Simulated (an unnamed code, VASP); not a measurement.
# Cu2O in two plane-wave programs, part 2 of 2

Wanted: the spread between two codes on one cell, functional and k mesh.  The structure shown is the end of the VASP relaxation below.

VASP 6.6.1 and the unnamed code.

So far: The structure; VASP: relaxation, PBE.

## 3. The unnamed code: single point, PBE

Level of this step: the unnamed code beside VASP: Kohn-Sham DFT, plane waves, PBE (unnamed code).

The unnamed code runs on its default PAW (the set named soft_2) files.

The same cell, functional, mesh and smearing now go to the unnamed code, which takes its cutoff from its data sets.

input.yaml

```yaml
crystal:
  lattice:
    - [6.02454978, 0.0, 0.0]
    - [-3.01227489, 5.21741315, 0.0]
    - [0.0, 0.0, 24.14878037]
  atoms:
    - { symbol: O, position: [0.33333333, 0.66666667, 0.34246036] }
    - { symbol: O, position: [0.66666667, 0.33333333, 0.39338451] }
    - { symbol: O, position: [0.0, 0.0, 0.44430866] }
    - { symbol: O, position: [0.33333333, 0.66666667, 0.49839285] }
    - { symbol: O, position: [0.66666667, 0.33333333, 0.55126884] }
    - { symbol: O, position: [0.0, 0.0, 0.60561165] }
    - { symbol: Cu, position: [0.0, 0.0, 0.36792243] }
    - { symbol: Cu, position: [0.5, 0.5, 0.36792243] }
    - { symbol: Cu, position: [0.0, 0.5, 0.36792243] }
    - { symbol: Cu, position: [0.5, 0.0, 0.36792243] }
    - { symbol: Cu, position: [0.66666667, 0.33333333, 0.47246533] }
    - { symbol: Cu, position: [0.16602974, 0.83397026, 0.47221699] }
    - { symbol: Cu, position: [0.66794052, 0.83397026, 0.47221699] }
    - { symbol: Cu, position: [0.16602974, 0.33205948, 0.47221699] }
    - { symbol: Cu, position: [0.33333333, 0.66666667, 0.57722376] }
    - { symbol: Cu, position: [0.83868437, 0.16131563, 0.57501682] }
    - { symbol: Cu, position: [0.32263124, 0.16131563, 0.57501682] }
    - { symbol: Cu, position: [0.83868437, 0.67736876, 0.57501682] }
hamiltonian:
  xc: pbe
  pseudopotentials: { kind: paw }
kpoints:
  mp_grid: { grid: [3, 3, 1] }
scf:
  occupations: { method: gaussian, width: 0.05 }
  n_extra_bands: 8
efield:
  axis: 3
  dipole_correction: true
  ramp_width: 0.04
output:
  forces: true
  eigenvalues: true
```

The run is started by

```
$ dft run input.yaml --threads 8 --pin off --max-ram 18432MiB --backend cpu --events-out ev --progress --plain --runs-dir out
```

Numbers of over 12 decimals in the logs are rounded to 6 here.

The log of the run:

```text
scf.n_extra_bands = 8 over 132 filled bands (N_el = 264.0): the run solves 140 bands
Engine: dft, aarch64-unknown-linux-gnu
Pseudopotentials: kind: paw
Pseudopotential: O, paw, valence charge 6, recommended cutoff 420 eV (normal), O.paw
Pseudopotential: Cu, paw, valence charge 19, recommended cutoff 420 eV (normal), Cu.paw
Functional definition: PBE
  parameter kappa = 0.804
  parameter beta = 0.066725
  exchange = pbe_x(kappa = kappa, mu = beta*pi^2/3)
  correlation = pbe_c(beta = beta)
Crystal: 18 atoms, lattice volume = 759.058 Å³
Basis set: ecut = 420 eV, 14799 PW (Γ), exchange–correlation on 90×90×324 points (8 copies of the dense FFT grid, shifted against one another)
Bands: 140, of which v1, the nominal top of the filled ones, is band 132 counted from 1 (131 counted from 0)
Symmetry: 6 space group operations
Space group: P3m1 (ITA 156), of the structure as read, at distance tolerance 9.1e-5 Å
k-points: 3 of 9 (time reversal used)
Non-local potential: O, projectors of the file, l = 0: 2, l = 1: 2, l = 2: 1
Non-local potential: Cu, projectors of the file, l = 0: 3, l = 1: 2, l = 2: 3, l = 3: 1
PAW form: soft (Blöchl's): semilocal exchange-correlation on the pseudo side does not see the compensation charge
PAW one-centre angular grid: O, 110 points (default); XC on 64 Gauss nodes
PAW one-centre angular grid: Cu, 590 points (default); XC on 64 Gauss nodes
Initial density: superposition of atomic densities (neutral atoms: chi_scale 0, normalization atom), corrected by the library's trained network
Initial wavefunctions: pseudopotential atomic-orbital guess
Functional: x = pbe(κ = 0.804, μ = 0.219515), c = pbe(β = 0.066725)
SCF iter   1: F=—  HF=-82895.952705 eV  |F-HF|=—  |Δ(HF+E_count)|=         —  Δρ=4.92e-3  dr2=2.02e-1  ethr=1.77e-3  p=-0.022 e·Å  D=-5.25e-3 V/Å  ΔV_dip=0.13 eV  dr2_dipole=2.00e-3  V_vac-E_F(+/−)=4.84/4.72 eV  ⟨swp⟩=6.0  Hψ=1748  notcnv=0
efield: sawtooth ramp at fractional position 0.9540 (placed from the atoms, in the widest stretch of the axis that holds none; the zero of the levels goes with the place), width 0.0400; the density the first Hamiltonian is built on has a dipole p = -0.022 e·Å; the dipole correction subtracts the counter field D = -5.25e-3 V/Å, which shifts the + side's vacuum level by +0.13 eV against the − side's; the planar-averaged density in the ramp window peaks in size at 5.8e-6 e/Å³
preconditioner: auto → Resta (q_TF=auto, 2.288 Å⁻¹)  ε∞=9.5  [insulator: Δε(μ)=0.701 eV  Ē_g=5.994 eV  σ=0.050 eV  W_gap=1.00  n_scr=148 (ndim 8)  ℏωp=17.5 eV  f_vac=0.656  D(μ)=0.00/eV (n_scr^D=0)  ε∞_Penn≈9.5  vacuum switching on, ρ_ref=2.6e-3 e/Å³]
SCF iter   2: F=—  HF=-82895.973666 eV  |F-HF|=—  |Δ(HF+E_count)|=   2.10e-2  Δρ=6.94e-3  dr2=2.42e-1  ethr=7.67e-5  p=-0.014 e·Å  D=-3.33e-3 V/Å  ΔV_dip=0.08 eV  dr2_dipole=1.50e-6  V_vac-E_F(+/−)=4.73/4.65 eV  ⟨swp⟩=2.0  Hψ=774  notcnv=0  defer=5
SCF iter   3: F=—  HF=-82895.943222 eV  |F-HF|=—  |Δ(HF+E_count)|=   3.04e-2  Δρ=2.51e-3  dr2=5.18e-2  ethr=7.67e-5  p=-0.014 e·Å  D=-3.27e-3 V/Å  ΔV_dip=0.08 eV  dr2_dipole=2.19e-4  V_vac-E_F(+/−)=4.73/4.65 eV  ⟨swp⟩=2.3  Hψ=632  notcnv=0  defer=5
SCF iter   4: F=—  HF=-82895.939427 eV  |F-HF|=—  |Δ(HF+E_count)|=   3.79e-3  Δρ=1.20e-3  dr2=1.13e-2  ethr=1.96e-5  p=-0.011 e·Å  D=-2.57e-3 V/Å  ΔV_dip=0.06 eV  dr2_dipole=6.56e-5  V_vac-E_F(+/−)=4.70/4.64 eV  ⟨swp⟩=2.3  Hψ=643  notcnv=0  defer=5
SCF iter   5: F=—  HF=-82895.938096 eV  |F-HF|=—  |Δ(HF+E_count)|=   1.33e-3  Δρ=5.09e-4  dr2=2.27e-3  ethr=4.30e-6  p=-0.009 e·Å  D=-2.11e-3 V/Å  ΔV_dip=0.05 eV  dr2_dipole=2.39e-6  V_vac-E_F(+/−)=4.66/4.61 eV  ⟨swp⟩=2.0  Hψ=835  notcnv=0  defer=5
SCF iter   6: F=—  HF=-82895.938169 eV  |F-HF|=—  |Δ(HF+E_count)|=   7.31e-5  Δρ=3.66e-4  dr2=1.14e-3  ethr=8.59e-7  p=-0.008 e·Å  D=-1.91e-3 V/Å  ΔV_dip=0.05 eV  dr2_dipole=1.53e-9  V_vac-E_F(+/−)=4.65/4.60 eV  ⟨swp⟩=2.0  Hψ=634  notcnv=0  defer=5
SCF iter   7: F=—  HF=-82895.938218 eV  |F-HF|=—  |Δ(HF+E_count)|=   4.84e-5  Δρ=2.91e-4  dr2=5.85e-4  ethr=4.30e-7  p=-0.007 e·Å  D=-1.74e-3 V/Å  ΔV_dip=0.04 eV  dr2_dipole=4.96e-7  V_vac-E_F(+/−)=4.63/4.59 eV  ⟨swp⟩=2.0  Hψ=649  notcnv=0  defer=5
SCF iter   8: F=—  HF=-82895.938145 eV  |F-HF|=—  |Δ(HF+E_count)|=   7.32e-5  Δρ=1.18e-4  dr2=1.37e-4  ethr=2.22e-7  p=-0.007 e·Å  D=-1.68e-3 V/Å  ΔV_dip=0.04 eV  dr2_dipole=2.15e-7  V_vac-E_F(+/−)=4.63/4.59 eV  ⟨swp⟩=2.0  Hψ=649  notcnv=0  defer=5
SCF iter   9: F=—  HF=-82895.938161 eV  |F-HF|=—  |Δ(HF+E_count)|=   1.68e-5  Δρ=2.03e-4  dr2=2.37e-4  ethr=5.21e-8  p=-0.007 e·Å  D=-1.56e-3 V/Å  ΔV_dip=0.04 eV  dr2_dipole=6.39e-8  V_vac-E_F(+/−)=4.62/4.58 eV  ⟨swp⟩=2.0  Hψ=704  notcnv=0  defer=5
SCF iter  10: F=—  HF=-82895.938112 eV  |F-HF|=—  |Δ(HF+E_count)|=   4.90e-5  Δρ=9.29e-5  dr2=6.62e-5  ethr=5.21e-8  p=-0.007 e·Å  D=-1.59e-3 V/Å  ΔV_dip=0.04 eV  dr2_dipole=6.62e-8  V_vac-E_F(+/−)=4.62/4.58 eV  ⟨swp⟩=2.0  Hψ=781  notcnv=0  defer=5
SCF iter  11: F=—  HF=-82895.938810 eV  |F-HF|=—  |Δ(HF+E_count)|=   6.97e-4  Δρ=4.16e-5  dr2=1.74e-5  ethr=2.51e-8  p=-0.007 e·Å  D=-1.55e-3 V/Å  ΔV_dip=0.04 eV  dr2_dipole=4.69e-8  V_vac-E_F(+/−)=4.61/4.57 eV  ⟨swp⟩=2.0  Hψ=781  notcnv=0  defer=5
SCF iter  12: F=—  HF=-82895.938802 eV  |F-HF|=—  |Δ(HF+E_count)|=   8.01e-6  Δρ=3.07e-5  dr2=6.79e-6  ethr=6.58e-9  p=-0.006 e·Å  D=-1.51e-3 V/Å  ΔV_dip=0.04 eV  dr2_dipole=6.12e-10  V_vac-E_F(+/−)=4.61/4.57 eV  ⟨swp⟩=2.0  Hψ=655  notcnv=0  defer=5
SCF iter  13: F=—  HF=-82895.938798 eV  |F-HF|=—  |Δ(HF+E_count)|=   4.14e-6  Δρ=1.92e-5  dr2=2.71e-6  ethr=2.57e-9  p=-0.006 e·Å  D=-1.50e-3 V/Å  ΔV_dip=0.04 eV  dr2_dipole=1.48e-9  V_vac-E_F(+/−)=4.61/4.57 eV  ⟨swp⟩=2.0  Hψ=602  notcnv=0  defer=5
SCF iter  14: F=—  HF=-82895.938798 eV  |F-HF|=—  |Δ(HF+E_count)|=   5.70e-7  Δρ=9.77e-6  dr2=8.86e-7  ethr=1.03e-9  p=-0.006 e·Å  D=-1.50e-3 V/Å  ΔV_dip=0.04 eV  dr2_dipole=2.58e-10  V_vac-E_F(+/−)=4.61/4.57 eV  ⟨swp⟩=2.0  Hψ=616  notcnv=0  defer=5
SCF iter  15: F=—  HF=-82895.938799 eV  |F-HF|=—  |Δ(HF+E_count)|=   2.62e-7  Δρ=1.28e-5  dr2=9.54e-7  ethr=3.36e-10  p=-0.006 e·Å  D=-1.50e-3 V/Å  ΔV_dip=0.04 eV  dr2_dipole=6.36e-10  V_vac-E_F(+/−)=4.61/4.57 eV  ⟨swp⟩=2.0  Hψ=655  notcnv=0  defer=5
SCF iter  16: F=-82895.938799 eV  HF=-82895.938799 eV  |F-HF|=8.79e-8  |Δ(HF+E_count)|=   1.23e-8  Δρ=3.04e-6  dr2=8.17e-8  ethr=3.79e-11  p=-0.006 e·Å  D=-1.49e-3 V/Å  ΔV_dip=0.04 eV  dr2_dipole=3.54e-10  V_vac-E_F(+/−)=4.61/4.57 eV  ⟨swp⟩=8.3  Hψ=1728  notcnv=0
SCF 1 converged in 16 iterations: F = -82895.938799 eV  dr2 = 8.17e-8
  greatest PAW one-centre occupation: 1.000 electrons in one spin orbital (limit 2), on the Cu atom at site 14 (counted from 0), in its partial waves of l = 0
SCF converged after 16 iterations
Free energy (F): -82895.938799 eV
Harris-Foulkes:  -82895.938799 eV  (|F-HF|=8.79e-8)
Internal energy: -82895.938799 eV  (E = F + TS)
E sigma→0 (E₀):  -82895.938799 eV
Fermi energy:    0.213505 eV
Dipole field:    D = -0.001508 V/Å  (p = -0.006325 e·Å, saw-weighted, corrected)
Work function:   Φ+ = 4.6055 eV   Φ− = 4.5691 eV
Levels:          The Fermi level and band energies are counted from a zero that moves with the ramp; work functions are not
--- Per-component energies (eV) ---
  E_band       = -8319.634592
  E_kinetic    = 4621.647699
  E_local      = -456277.466040  (includes V_loc(G=0)·N_el)
  E_nonlocal   = 5038.749429
  E_hartree    = 222970.006379
  E_xc         = -1487.822741
  E_vxc        = -1911.502345  (∫ρ·V_xc dr)
  E_paw        = -20955.408702  (= ΣΔE_a)
  E_vpaw       = -5731.059170  (= ΣTr[D̂ρ^β])
  E_aug_tail   = 0.017241  (compensation charges beyond the density's cutoff)
  E_efield     = 0.000005  (sawtooth field / dipole correction)
  E_vefield    = -0.019450  (∫n·V_field dr)
  E_ewald      = 163194.337931
  E_smearing   = -0.000000  (= −TS)
  E_closure    = 0.000000  (closes the sum)
  Σ components = -82895.938799   (vs F -82895.938799, Δ=0.00e0)
--- Forces (eV/Å), atoms counted from 1 ---
  atom   1  O      0.00000000    -0.00000000    -0.11443099
  atom   2  O      0.00000000     0.00000000     0.13210173
  atom   3  O      0.00000000    -0.00000000     0.69930251
  atom   4  O      0.00000000     0.00000000    -0.03331961
  atom   5  O      0.00000000    -0.00000000     0.00963742
  atom   6  O      0.00000000     0.00000000    -0.11856282
  atom   7  Cu    -0.00000000     0.00000000    -0.55251039
  atom   8  Cu    -0.58663057     0.33869132     0.01502366
  atom   9  Cu     0.58663057     0.33869132     0.01502366
  atom  10  Cu     0.00000000    -0.67738263     0.01502366
  atom  11  Cu     0.00000000    -0.00000000     0.01296140
  atom  12  Cu     0.01634114    -0.00943456     0.00132244
  atom  13  Cu    -0.01634114    -0.00943456     0.00132244
  atom  14  Cu     0.00000000     0.01886912     0.00132244
  atom  15  Cu    -0.00000000    -0.00000000    -0.09487960
  atom  16  Cu     0.02474393    -0.01428591     0.00353491
  atom  17  Cu    -0.02474393    -0.01428591     0.00353491
  atom  18  Cu     0.00000000     0.02857182     0.00353491
  max |Σ_I F_I| component: 5.73e-5 eV/Å
--- Band table (eV) ---
  k-point 0: bands = [... 128 lower, -0.5079, -0.2135, -0.2135, -0.0692, 0.4962, 0.7423, 1.9838, 1.9838, ... 4 higher]
  k-point 1: bands = [... 128 lower, -0.5448, -0.4343, -0.3264, -0.2187, 0.7837, 0.8461, 1.9391, 2.0555, ... 4 higher]
  k-point 2: bands = [... 128 lower, -0.5367, -0.4643, -0.4079, -0.3130, 0.9515, 0.9957, 2.0845, 2.6259, ... 4 higher]
```

Elapsed: 16 s, on 8 threads of Arm Neoverse N1, shared host; peak memory 1.7 GiB.

## 4. Side by side

Known differences besides the PAW data sets themselves: the data sets hold 264 valence electrons in the unnamed code (default PAW (the set named soft_2) files) and 168 in VASP; the cutoff is 420 eV in the unnamed code and 400 eV in VASP (PREC = Normal, projectors in real space); VASP leaves aspherical gradient terms in its spheres out (LASPH is not set), the unnamed code keeps them. Total energies have different zeros and are not compared.

Both answers:

| quantity | unnamed code | VASP | difference |
| --- | --- | --- | --- |
| gap on the k mesh (eV) | 0.565 | 0.547 | +0.018 |

Forces on 10 of the 18 atoms, picked by the larger force of the two programs (eV/Å; atoms numbered as in POSCAR):

| atom | unnamed code x, y, z | VASP x, y, z |
| --- | --- | --- |
| O1 | 0.000, 0.000, -0.114 | 0.000, 0.000, -0.191 |
| O2 | 0.000, 0.000, 0.132 | 0.000, 0.000, 0.184 |
| O3 | 0.000, 0.000, 0.699 | 0.000, 0.000, 0.687 |
| O4 | 0.000, 0.000, -0.033 | 0.000, 0.000, -0.004 |
| O6 | 0.000, 0.000, -0.119 | 0.000, 0.000, 0.021 |
| Cu7 | 0.000, 0.000, -0.553 | 0.000, 0.000, -0.653 |
| Cu8 | -0.587, 0.339, 0.015 | -0.584, 0.337, -0.004 |
| Cu9 | 0.587, 0.339, 0.015 | 0.584, 0.337, -0.004 |
| Cu10 | 0.000, -0.677, 0.015 | 0.000, -0.675, -0.004 |
| Cu15 | 0.000, 0.000, -0.095 | 0.000, 0.000, -0.017 |

The forces differ by 30 meV/Å r.m.s., which is 14.5 % of the r.m.s. force of 0.21 eV/Å (both taken over all components, held atoms included).

## 5. Further runs

The difference is large enough to ask for its cause, so further runs change the set-up of one program at a time, as the table lists.

| run | r.m.s. force difference (% of the r.m.s. force) |
| --- | --- |
| as above | 15 |
| unnamed code's larger PAW set (cutoff 1050 eV) | 14 |
| norm-conserving potentials (cutoff 1252 eV) | 11 |

## 6. Results

- r.m.s. force difference (single point, PBE): 15 % of the r.m.s. force

What this shows: The r.m.s. force difference is 15 % of the r.m.s. force (single point, PBE), beyond the 3 % picked in this series as the mark of a large difference. For single point, PBE: no further run halves the r.m.s. force difference; only the unnamed code's side was varied, and the unnamed code's runs with other potentials lie closer to each other than to VASP, which for this quantity points to VASP's side; this was not tested here. Differences of this kind measure data sets and numerical settings, not the functional's error against experiment.

[Lines on the potential files, build, host, timing and source positions are cut from VASP's logs without a mark.]

[Logs are printed without paths, hosts, clocks, repeated set-up lines and the standing remarks that a program may print on its own settings, such as how far it seeks lower states.]

[Hosts, paths, dates, database ids (printed as entryN), source tags and the programs' standing remarks are cut or masked in the printed files.]
